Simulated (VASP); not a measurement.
# Na16PS7 (a cell with a defect) in VASP: single point with PBE

Aim: the single point of Na16PS7 (a cell with a defect) with PBE.

Program: VASP 6.6.1. These are calculated values, not measurements. Logs are shortened: lines on timing, memory, paths and dates and some standing lists are left out, and cuts for length are marked.

## 1. Starting point

The cell holds a defect, 24 atoms: a = 9.259 Å, b = 9.259 Å, c = 9.259 Å, α = 60.00°, β = 60.00°, γ = 60.00°.

## 2. Single point, PBE

File INCAR:

```
SYSTEM = Na16PS7
PREC = Accurate
ENCUT = 520
EDIFF = 1E-7
ISMEAR = -1
SIGMA = 0.01
LREAL = Auto
LASPH = .True.
NELM = 100
ALGO = Fast
ISIF = 2
LWAVE = .False.
LCHARG = .False.
GGA = PE
NELECT = 160.0
NBANDS = 98
```

File KPOINTS:

```
regular mesh
0
Gamma
  3 3 3
  0 0 0
```

File POSCAR:

```
Na16PS7
1.0
    0.0000000000      6.5470000000      6.5470000000
    6.5470000000      0.0000000000      6.5470000000
    6.5470000000      6.5470000000      0.0000000000
Na P S
16 1 7
Direct
    0.1225444104      0.1225444104      0.1225444104
    0.1225444104      0.1225444104      0.6323667687
    0.1225444104      0.6323667687      0.1225444104
    0.1211668981      0.6262777006      0.6262777006
    0.6323667687      0.1225444104      0.1225444104
    0.6262777006      0.1211668981      0.6262777006
    0.6262777006      0.6262777006      0.1211668981
    0.6262777006      0.6262777006      0.6262777006
    0.3737222994      0.3737222994      0.3737222994
    0.3737222994      0.3737222994      0.8788331019
    0.3737222994      0.8788331019      0.3737222994
    0.3676332313      0.8774555896      0.8774555896
    0.8788331019      0.3737222994      0.3737222994
    0.8774555896      0.3676332313      0.8774555896
    0.8774555896      0.8774555896      0.3676332313
    0.8774555896      0.8774555896      0.8774555896
    0.0000000000      0.0000000000      0.0000000000
    0.0000000000      0.0000000000      0.5000000000
    0.0000000000      0.5000000000      0.0000000000
    0.0000000000      0.5000000000      0.5000000000
    0.5000000000      0.0000000000      0.0000000000
    0.5000000000      0.0000000000      0.5000000000
    0.5000000000      0.5000000000      0.0000000000
    0.5000000000      0.5000000000      0.5000000000
```

Potentials or basis: VASP PAW PBE potentials, release 64 (Na_pv, P, S).

The run is started by

```sh
$ cat potpaw_PBE.64/Na_pv/POTCAR potpaw_PBE.64/P/POTCAR potpaw_PBE.64/S/POTCAR > POTCAR
$ mpirun -np 1 vasp_std > vasp.out
```

OUTCAR:

```text
SYSTEM = Na16PS7
   PREC = Accurate
   ENCUT = 520
   EDIFF = 1E-7
   ISMEAR = -1
   LREAL = Auto
   LASPH = .True.
   NELM = 100
   ISIF = 2
   GGA = PE
   NELECT = 160.0

 ion  position               nearest neighbor table
   1  0.123  0.123  0.123-  17 2.78
   2  0.123  0.123  0.632-  17 2.78
   3  0.123  0.632  0.123-  17 2.78
   4  0.121  0.626  0.626-
   5  0.632  0.123  0.123-  17 2.78
   6  0.626  0.121  0.626-
   7  0.626  0.626  0.121-
   8  0.626  0.626  0.626-
   9  0.374  0.374  0.374-
  10  0.374  0.374  0.879-
  11  0.374  0.879  0.374-
  12  0.368  0.877  0.877-  17 2.78
  13  0.879  0.374  0.374-
  14  0.877  0.368  0.877-  17 2.78
  15  0.877  0.877  0.368-  17 2.78
  16  0.877  0.877  0.877-  17 2.78
  17  0.000  0.000  0.000-   1 2.78  16 2.78   3 2.78   5 2.78  12 2.78  14 2.78  15 2.78   2 2.78

  18  0.000  0.000  0.500-
  19  0.000  0.500  0.000-
  20  0.000  0.500  0.500-
  21  0.500  0.000  0.000-
  22  0.500  0.000  0.500-
  23  0.500  0.500  0.000-
  24  0.500  0.500  0.500-

  LATTYP: Found a face centered cubic cell.
 ALAT       =    13.0940000000

  Lattice vectors:

 A1 = (   0.0000000000,   6.5470000000,   6.5470000000)
 A2 = (   6.5470000000,   0.0000000000,   6.5470000000)
 A3 = (   6.5470000000,   6.5470000000,   0.0000000000)

Analysis of symmetry for initial positions (statically):
=====================================================================
 Subroutine PRICEL returns:
 Original cell was already a primitive cell.

 Routine SETGRP: Setting up the symmetry group for a
 face centered cubic supercell.

 Subroutine GETGRP returns: Found 48 space group operations
 (whereof 48 operations were pure point group operations)
 out of a pool of 48 trial point group operations.

The static configuration has the point symmetry O_h .

Analysis of symmetry for dynamics (positions and initial velocities):
=====================================================================
 Subroutine PRICEL returns:
 Original cell was already a primitive cell.

 Routine SETGRP: Setting up the symmetry group for a
 face centered cubic supercell.

 Subroutine GETGRP returns: Found 48 space group operations
 (whereof 48 operations were pure point group operations)
[... 125 lines left out ...]
   EDIFF  = 0.1E-06   stopping-criterion for ELM
   LREAL  =      T    real-space projection
   EDIFFG = 0.1E-05   stopping-criterion for IOM
   NSW    =      0    number of steps for IOM
   IBRION =     -1    ionic relax: 0-MD 1-quasi-New 2-CG
   NFREE  =      0    steps in history (QN), initial steepest desc. (CG)
   ISIF   =      2    stress and relaxation
   ISYM   =      2    0-nonsym 1-usesym 2-fastsym
   POTIM  = 0.5000    time-step for ionic-motion
   TEBEG  =    0.0;   TEEND  =   0.0 temperature during run
   PSTRESS=    0.0 pullay stress
   NELECT =     160.0000    total number of electrons
   NUPDOWN=      -1.0000    fix difference up-down
   EMIN   =  10.00;   EMAX   =-10.00  energy-range for DOS
   EFERMI =   0.00;   METHOD = LEGACY
   ISMEAR =    -1;   SIGMA  =   0.01  broadening in eV -4-tet -1-fermi 0-gaus
   EFERMI_NEDOS =   21; number of points for ismear=-14 and -15
   IALGO  =     68    algorithm
   IMIX   =      4    mixing-type and parameters
     AMIX     =   0.40;   BMIX     =  1.00
     AMIX_MAG =   1.60;   BMIX_MAG =  1.00
  volume/ion in A,a.u.               =      23.39       157.81
  Fermi-wavevector in a.u.,A,eV,Ry     =   1.077447  2.036079 15.794888  1.160892
  Thomas-Fermi vector in A             =   2.213359
   LORBIT       =      0    0 simple, 1 ext, 2 COOP (PROOUT), +10 PAW based schemes
   GGA     = PE    functional components
   LHFCALC =     F    Hartree Fock is set to
   AEXX    =    0.0000 exact exchange contribution
   IVDW    =     0    specifies the selected vdW correction
   LEPSILON=     F    determine dielectric tensor
   LRPA    =     F    only Hartree local field effects (RPA)
 non-spin polarized calculation
 RMM-DIIS sequential band-by-band and
  energy-cutoff  :      520.00
  volume of cell :      561.25
 maximum number of plane-waves:     15142
 NGX is ok and might be reduce to    70
   NGX = 35   NGY = 35   NGZ = 35

 number of electron     160.0000043 magnetization

 Free energy of the ion-electron system (eV)
  ---------------------------------------------------
  ext. energy  EPLUGINS =         0.00000000
  ---------------------------------------------------
  free energy    TOTEN  =       -76.50207697 eV

  energy without entropy =      -76.50207697  energy(sigma->0) =      -76.50207697

 E-fermi :   1.8118     XC(G=0):  -7.9052

 val. band max:        1.5943854800   @ k =   0.0000   0.0000   0.0000
 cond. band min:       2.6245015344   @ k =   0.0000   0.0000   0.0000
 fundamental gap:      1.0301160544
 Fermi energy:         1.8118479497

 k-point     1 :       0.0000    0.0000    0.0000
  band No.  band energies     occupation
      1     -22.3531      2.00000
      2     -22.3423      2.00000
      3     -22.3423      2.00000
      4     -22.3414      2.00000
      5     -22.3414      2.00000
      6     -22.3414      2.00000
[... 369 lines left out ...]
     91       6.4386      0.00000
     92       6.4853      0.00000
 [bands above 92 left out]

------------------------ aborting loop because EDIFF is reached ----------------------------------------

  FORCE on cell =-STRESS in cart. coord.  units (eV):
  Direction    XX          YY          ZZ          XY          YZ          ZX
  --------------------------------------------------------------------------------------
  -------------------------------------------------------------------------------------
  Total        7.8345203      7.8345203      7.8345203      0.0000000     -0.0000000      0.0000000
  in kB       22.3648491     22.3648491     22.3648491      0.0000000     -0.0000000      0.0000000
  external PRESSURE =      22.3648491 kB  Pullay stress =       0.0000000 kB

 VOLUME and BASIS-vectors are now :
 -----------------------------------------------------------------------------
  energy-cutoff  :      520.00
  volume of cell :      561.25
      direct lattice vectors                 reciprocal lattice vectors
     0.000000000  6.547000000  6.547000000    -0.076370857  0.076370857  0.076370857
     6.547000000  0.000000000  6.547000000     0.076370857 -0.076370857  0.076370857
     6.547000000  6.547000000  0.000000000     0.076370857  0.076370857 -0.076370857

 POSITION                                       TOTAL-FORCE (eV/Angst)
 -----------------------------------------------------------------------------------
      1.60460      1.60460      1.60460         0.000411      0.000411      0.000411
      4.94240      4.94240      1.60460        -0.000411     -0.000411      0.000411
      4.94240      1.60460      4.94240        -0.000411      0.000411     -0.000411
      8.20048      4.89352      4.89352        -0.006205      0.006205      0.006205
      1.60460      4.94240      4.94240         0.000411     -0.000411     -0.000411
      4.89352      8.20048      4.89352         0.006205     -0.006205      0.006205
[... 16 lines left out ...]
      3.27350      3.27350      6.54700         0.000000      0.000000     -0.000000
      6.54700      6.54700      6.54700         0.000000      0.000000      0.000000
 -----------------------------------------------------------------------------------
    total drift:                                0.000000      0.000000     -0.000000

  FREE ENERGIE OF THE ION-ELECTRON SYSTEM (eV)
  ---------------------------------------------------
  free  energy   TOTEN  =       -76.5020769726 eV

  energy  without entropy=      -76.5020769725  energy(sigma->0) =      -76.50207697
```

stdout:

```text
POSCAR found type information on POSCAR NaP S
 POSCAR found :  3 types and      24 ions
 scaLAPACK will be used
 LDA part: xc-table for (Slater+PW92), standard interpolation
 POSCAR, INCAR and KPOINTS ok, starting setup
 FFT: planning ... GRIDC
 FFT: planning ... GRID_SOFT
 FFT: planning ... GRID
 WAVECAR not read
 entering main loop
 the old and the new charge density differ
 old charge density:   159.00000 new  160.00000
    0.111E+01
```

Run time: 6.8 min. Hardware: 1 thread of Intel Xeon Platinum 8559C (Emerald Rapids), shared host; peak memory 0.76 GiB.

Results:

| Quantity | Value |
| --- | --- |
| Free energy | -76.5021 eV |
| Largest force | 0.011 eV/Å |
| Band gap on the k mesh | 1.03 eV, direct |

Forces on the atoms (eV/Å):
```
Na   0.000  0.000  0.000
Na   0.000  0.000  0.000
Na   0.000  0.000  0.000
Na  -0.006  0.006  0.006
Na   0.000  0.000  0.000
Na   0.006 -0.006  0.006
Na   0.006  0.006 -0.006
Na  -0.006 -0.006 -0.006
Na   0.006  0.006  0.006
Na  -0.006 -0.006  0.006
Na  -0.006  0.006 -0.006
Na   0.000  0.000  0.000
Na   0.006 -0.006 -0.006
Na   0.000  0.000  0.000
Na   0.000  0.000  0.000
Na   0.000  0.000  0.000
P    0.000  0.000  0.000
S    0.000  0.000  0.000
S    0.000  0.000  0.000
S    0.000  0.000  0.000
S    0.000  0.000  0.000
S    0.000  0.000  0.000
S    0.000  0.000  0.000
S    0.000  0.000  0.000
```

Caveat: the cell carries a net charge on a neutralising background, which shifts energy and pressure; the cell is charged against a uniform background, so pressure and absolute levels hang on convention.
